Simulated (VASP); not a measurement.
# Co3O4 with r2SCAN: from relaxation to properties, part 3 of 8

How well does r2SCAN reproduce what experiment finds for Co3O4? The cell is relaxed first, and properties follow on it. Left out of this account: 1 further run (core levels: core levels are not valid at this level). The start is a cell from a database of measured crystal structures.

VASP 6.6.1; r2SCAN, spin-polarised from a ferromagnetic start; plane waves and PAW (Co, O).

Still holding for the runs below: The magnetic state follows from one typed start and may not be the lowest. Experiment finds antiferromagnetic order in this phase (below 30 K, arxiv:0811.1386), so this ferromagnetic run describes another state.

So far, gap on the k-mesh (eV): step 2 (relaxing cell and atoms (r2SCAN)) 1.13. The relaxed cell has a = 8.049 Å (conventional setting).

### Step 3. Second relaxation

The basis stayed that of the start cell while the cell moved. A rerun from the cell reached resets it; the error of the finite cutoff stays.

INCAR reads:

```
SYSTEM = Co3O4
PREC = Accurate
ENCUT = 520
EDIFF = 1E-06
NELM = 100
ISMEAR = 0
SIGMA = 0.05
LREAL = .FALSE.
ALGO = Normal
METAGGA = R2SCAN
LASPH = .TRUE.
NBANDS = 79
ISPIN = 2
MAGMOM = 2 2 2 2 2 2 0 0 0 0 0 0 0 0
LMAXMIX = 4
LORBIT = 11
LWAVE = .FALSE.
LCHARG = .FALSE.
KPAR = 8
IBRION = 2
NSW = 60
ISIF = 3
EDIFFG = -0.01
```

POSCAR reads:

```
Co3O4
1.0
    0.0000000000      4.0242592906      4.0242592906
    4.0242592906      0.0000000000      4.0242592906
    4.0242592906      4.0242592906      0.0000000000
Co O
6 8
Direct
    0.7500000000      0.7500000000      0.7500000000
    0.5000000000      0.5000000000      0.5000000000
    0.1250000000      0.1250000000      0.1250000000
    0.6250000000      0.1250000000      0.1250000000
    0.1250000000      0.1250000000      0.6250000000
    0.1250000000      0.6250000000      0.1250000000
    0.8880465386      0.8880465386      0.8880465386
    0.9141396159      0.3619534614      0.3619534614
    0.8880465386      0.8880465386      0.3358603841
    0.3619534614      0.9141396159      0.3619534614
    0.3358603841      0.8880465386      0.8880465386
    0.3619534614      0.3619534614      0.3619534614
    0.8880465386      0.3358603841      0.8880465386
    0.3619534614      0.3619534614      0.9141396159
```

KPOINTS reads:

```
Automatic mesh
0
Gamma
4 4 4
0 0 0
```

The projector-augmented-wave data sets are Co and O (PBE family, release 64).

Started as:

```console
> mpirun -np 8 vasp_std
```

Log:

```text
[banner, memory and clock lines left out]
running    8 mpi-ranks, on    1 nodes
 distrk:  each k-point on    1 cores,    8 groups
 distr:  one band on    1 cores,    1 groups

 POSCAR found type information on POSCAR CoO
 POSCAR found :  2 types and      14 ions
 [... a notice as in an earlier step ...]

 [... a notice as in an earlier step ...]

 LDA part: xc-table for (None), standard interpolation
 POSCAR, INCAR and KPOINTS ok, starting setup
 FFT: planning ... GRIDC
 FFT: planning ... GRID_SOFT
 FFT: planning ... GRID
 WAVECAR not read
 entering main loop
       N       E                     dE             d eps       ncg     rms          rms(c)
DAV:   1     0.117139021113E+04    0.11714E+04   -0.45290E+04  2528   0.165E+03
DAV:   2     0.284919267482E+02   -0.11429E+04   -0.10202E+04  2528   0.437E+02
DAV:   3    -0.179909267258E+03   -0.20840E+03   -0.18977E+03  2687   0.199E+02
DAV:   4    -0.192481208926E+03   -0.12572E+02   -0.12264E+02  2984   0.513E+01
DAV:   5    -0.192732313639E+03   -0.25110E+00   -0.25035E+00  2937   0.731E+00    0.642E+01
DAV:   6    -0.165262666764E+03    0.27470E+02   -0.17603E+02  3613   0.146E+02    0.918E+01
DAV:   7    -0.156956294329E+03    0.83064E+01   -0.89567E+01  3215   0.140E+02    0.690E+01
DAV:   8    -0.142808587090E+03    0.14148E+02   -0.18457E+01  3433   0.821E+01    0.357E+01
DAV:   9    -0.142270212425E+03    0.53837E+00   -0.24191E+01  3611   0.544E+01    0.315E+01
DAV:  10    -0.141963437583E+03    0.30677E+00   -0.52776E+00  3336   0.283E+01    0.151E+01
DAV:  11    -0.143942110930E+03   -0.19787E+01   -0.12101E+00  3287   0.956E+00    0.132E+01
DAV:  12    -0.145733016453E+03   -0.17909E+01   -0.60466E-01  3575   0.101E+01    0.788E+00
DAV:  13    -0.146267502614E+03   -0.53449E+00   -0.27269E-01  3909   0.536E+00    0.521E+00
DAV:  14    -0.146379438546E+03   -0.11194E+00   -0.16784E-01  3440   0.537E+00    0.296E+00
DAV:  15    -0.146318812577E+03    0.60626E-01   -0.60804E-02  3563   0.309E+00    0.155E+00
DAV:  16    -0.146321483762E+03   -0.26712E-02   -0.25236E-02  3848   0.120E+00    0.112E+00
DAV:  17    -0.146319096395E+03    0.23874E-02   -0.39674E-03  4027   0.117E+00    0.960E-01
DAV:  18    -0.146314856189E+03    0.42402E-02   -0.38218E-03  3836   0.132E+00    0.444E-01
DAV:  19    -0.146313827524E+03    0.10287E-02   -0.34379E-03  3793   0.504E-01    0.236E-01
DAV:  20    -0.146313698771E+03    0.12875E-03   -0.89567E-04  3652   0.262E-01    0.119E-01
DAV:  21    -0.146313763058E+03   -0.64287E-04   -0.21885E-04  2978   0.109E-01    0.603E-02
DAV:  22    -0.146313746957E+03    0.16101E-04   -0.24922E-05  3773   0.652E-02    0.333E-02
DAV:  23    -0.146313742130E+03    0.48276E-05   -0.16714E-05  3481   0.470E-02    0.169E-02
DAV:  24    -0.146313742773E+03   -0.64357E-06   -0.10344E-05  2823   0.270E-02    0.632E-03
DAV:  25    -0.146313741689E+03    0.10845E-05   -0.16887E-06  1842   0.124E-02    0.483E-03
DAV:  26    -0.146313741864E+03   -0.17565E-06   -0.12198E-06  1649   0.709E-03
   1 F= -.14631374E+03 E0= -.14631374E+03  d E =-.146314E+03  mag=     6.0004
 curvature:   0.00 expect dE= 0.000E+00 dE for cont linesearch  0.000E+00
 trial: gam= 0.00000 g(F)=  0.381E-05 g(S)=  0.201E-04 ort = 0.000E+00 (trialstep = 0.100E+01)
 search vector abs. value=  0.239E-04
 reached required accuracy - stopping structural energy minimisation
```

The job ended after 2.2 min (8 MPI ranks of Intel Xeon 6975P-C (Granite Rapids), shared host; peak memory 3.2 GiB).

OUTCAR, selected parts (step 3):

```text
  LATTYP: Found a face centered cubic cell.
 ALAT       =     8.0485185812

 Found      8 irreducible k-points:

   dimension x,y,z NGX =    42 NGY =   42 NGZ =   42
   dimension x,y,z NGXF=    84 NGYF=   84 NGZF=   84

   ENCUT  =  520.0 eV  38.22 Ry    6.18 a.u.  10.58 10.58 10.58*2*pi/ulx,y,z

   NELECT =     102.0000    total number of electrons

 E-fermi :   6.7918

 spin component 1
 k-point     1 :       0.0000    0.0000    0.0000
  band No.  band energies     occupation
    ...
     50       5.7193      1.00000
     51       5.7193      1.00000
     52       5.8539      1.00000
     53       5.8540      1.00000
     54       5.8540      1.00000
     55       8.8793      0.00000
     56       8.8793      0.00000
     57       8.8794      0.00000
     58       9.0165      0.00000
     59       9.0165      0.00000
    ...

 k-point     2 :       0.2500    0.0000    0.0000
  band No.  band energies     occupation
    ...
     50       5.7650      1.00000
     51       5.8579      1.00000
     52       5.9890      1.00000
     53       5.9891      1.00000
     54       6.1239      1.00000
     55       8.6708      0.00000
     56       8.7647      0.00000
     57       8.7647      0.00000
     58       8.8363      0.00000
     59       8.8363      0.00000
    ...

 k-point     3 :       0.5000    0.0000    0.0000
  band No.  band energies     occupation
    ...
     50       5.9420      1.00000
     51       5.9446      1.00000
     52       6.0441      1.00000
     53       6.0442      1.00000
     54       6.1997      1.00000
     55       8.4628      0.00000
     56       8.6293      0.00000
     57       8.6293      0.00000
     58       8.6379      0.00000
     59       8.6380      0.00000
    ...

 k-point     4 :       0.2500    0.2500    0.0000
  band No.  band energies     occupation
    ...
     50       5.7996      1.00000
     51       5.8242      1.00000
     52       5.9626      1.00000
     53       6.2131      1.00000
     54       6.2131      1.00000
     55       8.3553      0.00000
     56       8.6820      0.00000
     57       8.6820      0.00000
     58       8.7282      0.00000
     59       8.8858      0.00000
    ...

  Total        0.0440841      0.0440841      0.0440841      0.0000000      0.0000000      0.0000000
  in kB        0.5418818      0.5418818      0.5418818      0.0000000      0.0000000      0.0000000
  external PRESSURE =       0.5418818 kB  Pullay stress =       0.0000000 kB

  energy-cutoff  :      520.00
  volume of cell :      130.34
      direct lattice vectors                 reciprocal lattice vectors
     0.000000000  4.024259291  4.024259291    -0.124246467  0.124246467  0.124246467
     4.024259291  0.000000000  4.024259291     0.124246467 -0.124246467  0.124246467
     4.024259291  4.024259291  0.000000000     0.124246467  0.124246467 -0.124246467

 POSITION                                       TOTAL-FORCE (eV/Angst)
 -----------------------------------------------------------------------------------
      6.03639      6.03639      6.03639        -0.000000     -0.000000     -0.000000
      4.02426      4.02426      4.02426        -0.000000     -0.000000     -0.000000
      1.00606      1.00606      1.00606        -0.000000     -0.000000     -0.000000
      1.00606      3.01819      3.01819        -0.000000     -0.000000     -0.000000
      3.01819      3.01819      1.00606        -0.000000     -0.000000     -0.000000
      3.01819      1.00606      3.01819        -0.000000     -0.000000     -0.000000
      7.14746      7.14746      7.14746         0.001813      0.001813      0.001813
      2.91319      5.13533      5.13533        -0.001813      0.001813      0.001813
      4.92532      4.92532      7.14746        -0.001813     -0.001813      0.001813
      5.13533      2.91319      5.13533         0.001813     -0.001813      0.001813
      7.14746      4.92532      4.92532         0.001813     -0.001813     -0.001813
      2.91319      2.91319      2.91319        -0.001813     -0.001813     -0.001813
      4.92532      7.14746      4.92532        -0.001813      0.001813     -0.001813
      5.13533      5.13533      2.91319         0.001813      0.001813     -0.001813
 -----------------------------------------------------------------------------------
    total drift:                                0.000000      0.000000      0.000000

  FREE ENERGIE OF THE ION-ELECTRON SYSTEM (eV)
  ---------------------------------------------------
  free  energy   TOTEN  =      -146.3137418644 eV

  energy  without entropy=     -146.3137418644  energy(sigma->0) =     -146.31374186

 total charge
# of ion       s       p       d       tot
------------------------------------------
    1        0.372   0.482   7.129   7.983
    2        0.372   0.482   7.129   7.983
    3        0.431   0.666   7.274   8.371
    4        0.431   0.666   7.274   8.371
    5        0.431   0.666   7.274   8.371
    6        0.431   0.666   7.274   8.371
    7        1.562   3.498   0.000   5.060
    8        1.562   3.498   0.000   5.060
    9        1.562   3.498   0.000   5.060
   10        1.562   3.498   0.000   5.060
   11        1.562   3.498   0.000   5.060
   12        1.562   3.498   0.000   5.060
   13        1.562   3.498   0.000   5.060
   14        1.562   3.498   0.000   5.060
--------------------------------------------------
tot         14.966  31.609  43.353  89.928

[... 6 parts as in an earlier step ...]

[... 10 further parts left out ...]
```

CONTCAR:

```
Co3O4
   1.00000000000000
     0.0000000000000000    4.0242592905999999    4.0242592905999999
     4.0242592905999999    0.0000000000000000    4.0242592905999999
     4.0242592905999999    4.0242592905999999    0.0000000000000000
  Co              O
     6     8
Direct
     0.7500000000000000    0.7500000000000000    0.7500000000000000
     0.5000000000000000    0.5000000000000000    0.5000000000000000
     0.1250000000000000    0.1250000000000000    0.1250000000000000
     0.6250000000000000    0.1250000000000000    0.1250000000000000
     0.1250000000000000    0.1250000000000000    0.6250000000000000
     0.1250000000000000    0.6250000000000000    0.1250000000000000
     0.8880465386000012    0.8880465386000012    0.8880465386000012
     0.9141396158999981    0.3619534613999988    0.3619534613999988
     0.8880465386000012    0.8880465386000012    0.3358603841000019
     0.3619534613999988    0.9141396158999981    0.3619534613999988
     0.3358603841000019    0.8880465386000012    0.8880465386000012
     0.3619534613999988    0.3619534613999988    0.3619534613999988
     0.8880465386000012    0.3358603841000019    0.8880465386000012
     0.3619534613999988    0.3619534613999988    0.9141396158999981
```

Little changed from the start: no atom moved by 0.005 Å and no cell edge by 0.1 %.

This step gave:

* free energy (TOTEN): -146.3137 eV
* pressure: 0.05419 GPa
* moment of the cell, from the last line of the log: 6.000 μB
* SCF cycles over all ionic steps: 26
* gap on the k-mesh: 1.133 eV
* least direct gap on the k-mesh: 1.198 eV

It ends with a largest force of 0.003 eV/Å and a pressure of 0.05 GPa. The volume moved by under 0.01 %: the run met its threshold at the first step.

[end of part 3 of 8]

[Lines on the potential files, build, host, timing and source positions are cut from VASP's logs without a mark.]

[Logs are printed without paths, hosts, clocks, repeated set-up lines and the standing remarks that a program may print on its own settings, such as how far it seeks lower states.]

[Hosts, paths, dates, database ids (printed as entryN), source tags and the programs' standing remarks are cut or masked in the printed files.]

[A measured line is paired with the nearest computed mode of its activity, which favours agreement.]

[In band tables of VASP the shares of atoms and orbitals are scaled to a sum of 1 inside the atoms' spheres.]
